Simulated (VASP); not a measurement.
# Si6CO in VASP: a series of runs, part 2 of 2

VASP 6.6.1. The steps go on from the part before.

### Step 3. Single point, PBE+D3(BJ)

Contents of INCAR:

```
PREC = Accurate
ENCUT = 520
EDIFF = 1E-6
ISMEAR = 0
SIGMA = 0.05
LREAL = F
LASPH = T
NELM = 120
ALGO = Normal
ISIF = 2
LWAVE = F
LCHARG = F
LDIPOL = T
IDIPOL = 3
DIPOL = 0.5 0.5 0.365
GGA = PE
IVDW = 12
NBANDS = 27
GGA_COMPAT = F
NELMDL = -8
```

Contents of KPOINTS:

```
Automatic mesh
0
Gamma
  9 9 1
```

Contents of POSCAR:

```
Si6CO
1.0
    3.8155170209      0.0000000000      0.0000000000
   -1.9077585104      3.3043346686      0.0000000000
    0.0000000000      0.0000000000     26.1413829667
Si O C
6 1 1
Direct
    0.6666666667      0.3333333333      0.1530140928
    0.3333333333      0.6666666667      0.1834893547
    0.3333333333      0.6666666667      0.2737601106
    0.6666666667      0.3333333333      0.3029156836
    0.6666666667      0.3333333333      0.3943831624
    0.3333333333      0.6666666667      0.4204591234
    0.5000000000      1.0000000000      0.5734732162
    0.5000000000      1.0000000000      0.6174647679
```

Potentials or basis: VASP PAW PBE potentials, release 64 (Si, O, C).

On the command line:

```bash
> cat potpaw_PBE.64/Si/POTCAR potpaw_PBE.64/O/POTCAR potpaw_PBE.64/C/POTCAR > POTCAR
> mpirun -np 1 vasp_std > vasp.out
```

OUTCAR:

```text
PREC = Accurate
   ENCUT = 520
   EDIFF = 1E-6
   ISMEAR = 0
   LREAL = F
   LASPH = T
   NELM = 120
   ISIF = 2
   GGA = PE
   IVDW = 12
   NELMDL = -8
 IVDW          = 12

 ion  position               nearest neighbor table
   1  0.667  0.333  0.153-   2 2.34   2 2.34   2 2.34
   2  0.333  0.667  0.183-   1 2.34   1 2.34   1 2.34   3 2.36
   3  0.333  0.667  0.274-   4 2.33   4 2.33   4 2.33   2 2.36
   4  0.667  0.333  0.303-   3 2.33   3 2.33   3 2.33   5 2.39
   5  0.667  0.333  0.394-   6 2.31   6 2.31   6 2.31   4 2.39
   6  0.333  0.667  0.420-   5 2.31   5 2.31   5 2.31
[... 943 lines left out ...]
  Total       0.63475     0.63540    -1.28361     0.00000     0.00550     0.00000
  in kB       3.08566     3.08881    -6.23991     0.00000     0.02674     0.00000
  external pressure =       -0.02 kB  Pullay stress =        0.00 kB

 VOLUME and BASIS-vectors are now :
 -----------------------------------------------------------------------------
  energy-cutoff  :      520.00
  volume of cell :      329.58
      direct lattice vectors                 reciprocal lattice vectors
     3.815517021  0.000000000  0.000000000     0.262087679  0.151316392  0.000000000
    -1.907758510  3.304334669  0.000000000     0.000000000  0.302632784  0.000000000
     0.000000000  0.000000000 26.141382967     0.000000000  0.000000000  0.038253523

 POSITION                                       TOTAL-FORCE (eV/Angst)
 -----------------------------------------------------------------------------------
      1.90776      1.10144      4.00000         0.000000      0.000397      0.504347
     -0.00000      2.20289      4.79667         0.000000      0.000173     -0.597485
     -0.00000      2.20289      7.15647         0.000000      0.000566      0.118420
      1.90776      1.10144      7.91863        -0.000000     -0.001122     -0.002666
      1.90776      1.10144     10.30972        -0.000000     -0.000728      0.000469
     -0.00000      2.20289     10.99138        -0.000000     -0.001732      0.006362
      1.90776      0.00000     14.99138         0.000000      0.004234      0.691246
      1.90776      0.00000     16.14138        -0.000000     -0.001787     -0.720693
 -----------------------------------------------------------------------------------
    total drift:                                0.000000     -0.000002     -0.000185

  FREE ENERGIE OF THE ION-ELECTRON SYSTEM (eV)
  ---------------------------------------------------
  free  energy   TOTEN  =       -46.6141418611 eV

  energy  without entropy=      -46.6112204064  energy(sigma->0) =      -46.61268113

 vacuum level on the upper side and lower side of the slab         4.350         4.241
```

OSZICAR:

```text
N       E                     dE             d eps       ncg     rms          rms(c)
DAV:   1     0.177687781915E+03    0.17769E+03   -0.12052E+04  1358   0.954E+02
DAV:   2    -0.240530216717E+02   -0.20174E+03   -0.19301E+03  1866   0.183E+02
DAV:   3    -0.458828761963E+02   -0.21830E+02   -0.21568E+02  1753   0.618E+01
[... 19 lines left out ...]
DAV:  23    -0.448523314901E+02   -0.41187E-04   -0.66613E-05  1605   0.193E-02    0.899E-03
DAV:  24    -0.448523485193E+02   -0.17029E-04   -0.45699E-06  1574   0.647E-03    0.584E-03
DAV:  25    -0.448523647598E+02   -0.16240E-04   -0.17546E-06  1317   0.530E-03    0.312E-03
DAV:  26    -0.448523730864E+02   -0.83266E-05   -0.10533E-05  1413   0.590E-03    0.443E-03
DAV:  27    -0.448523737649E+02   -0.67849E-06   -0.66296E-07  1235   0.204E-03
   1 F= -.46614142E+02 E0= -.46612681E+02  d E =-.292145E-02
```

stdout:

```text
POSCAR found type information on POSCAR SiO C
 POSCAR found :  3 types and       8 ions
 scaLAPACK will be used
 LDA part: xc-table for (Slater+PW92), standard interpolation
 POSCAR, INCAR and KPOINTS ok, starting setup
 FFT: planning ... GRIDC
 FFT: planning ... GRID_SOFT
 FFT: planning ... GRID
 WAVECAR not read
 entering main loop
```

Run time: 12 min. Hardware: 1 thread of Intel Xeon 8259CL, shared host; peak memory 0.53 GiB.

Results:

| Property | Result |
| --- | --- |
| Free energy | -46.6141 eV |
| Largest force | 0.721 eV/Å |
| Band gap on the k mesh | zero (bands 17 and 18 overlap by 0.08 eV) |
| Dispersion energy per atom | -0.220 eV |

Forces in eV/Å, atoms in the order of the input:
```
Si   0.000  0.000  0.504
Si   0.000  0.000 -0.597
Si   0.000  0.001  0.118
Si   0.000 -0.001 -0.003
Si   0.000 -0.001  0.000
Si   0.000 -0.002  0.006
O    0.000  0.004  0.691
C    0.000 -0.002 -0.721
```

### Step 4. Single point, PBE+D3(BJ)

Contents of INCAR:

```
  PREC = Accurate
  ENCUT = 520
  EDIFF = 1E-6
  ISMEAR = 0
  SIGMA = 0.05
  LREAL = F
  LASPH = T
  NELM = 120
  ALGO = Normal
  ISIF = 2
  LWAVE = F
  LCHARG = F
  LDIPOL = T
  IDIPOL = 3
  DIPOL = 0.5 0.5 0.365
  GGA = PE
  IVDW = 12
  NBANDS = 27
  GGA_COMPAT = F
  NELMDL = -8
```

Contents of KPOINTS:

```
regular mesh
0
Gamma
  9 9 1
```

POSCAR, as its differences from that of step 3:

```diff
@@ -14,3 +14,3 @@
     0.3333333333      0.6666666667      0.4204591234
-    0.5000000000      1.0000000000      0.5734732162
-    0.5000000000      1.0000000000      0.6174647679
+    0.6666666667      0.8333333333      0.5734732162
+    0.6666666667      0.8333333333      0.6174647679
```

On the command line:

```bash
> cat potpaw_PBE.64/Si/POTCAR potpaw_PBE.64/O/POTCAR potpaw_PBE.64/C/POTCAR > POTCAR
> mpirun -np 1 vasp_std > vasp.out
```

Wall time 11 min (1 thread of Intel Xeon 8259CL, shared host); peak memory 0.53 GiB.

The run converged. Its results:

```yaml
Free_energy: -46.6142 eV
Largest_force: 0.721 eV/Å
Band_gap_on_the_k_mesh: zero (bands 17 and 18 overlap by 0.08 eV)
Dispersion_energy_per_atom: -0.220 eV
```

Forces in eV/Å, atoms in the order of the input:
```
Si   0.000  0.000  0.504
Si   0.000  0.000 -0.597
Si   0.001  0.001  0.118
Si   0.000  0.000 -0.003
Si   0.000  0.000  0.001
Si  -0.003 -0.002  0.007
O    0.004  0.002  0.691
C   -0.002 -0.001 -0.721
```

Levels at points of the mesh, in eV from the Fermi level:
| k point | band 13 | band 14 | band 15 | band 16 | band 17 | band 18 | band 19 | band 20 | band 21 | band 22 |
| --- | --- | --- | --- | --- | --- | --- | --- | --- | --- | --- |
| (0.00, 0.00, 0.00) | -0.74 | -0.65 | -0.65 | -0.02 | -0.02 | 0.80 | 1.48 | 2.56 | 2.56 | 2.62 |

### Step 5. Overview

```csv
cell,gap on the mesh (eV),largest force (eV/Å)
"as given, atomic positions A",none,0.72
"as given, atomic positions B",none,0.72
"as given, atomic positions C",none,0.72
```

Alike in all rows: task single point; level PBE+D3(BJ); potentials or basis VASP PAW PBE potentials, release 64 (Si, O, C); no spin polarisation; k mesh 9 × 9 × 1; cutoff (eV) 520; smearing gaussian 0.05 eV.

Absolute energies hang on the potentials; compare differences alone.
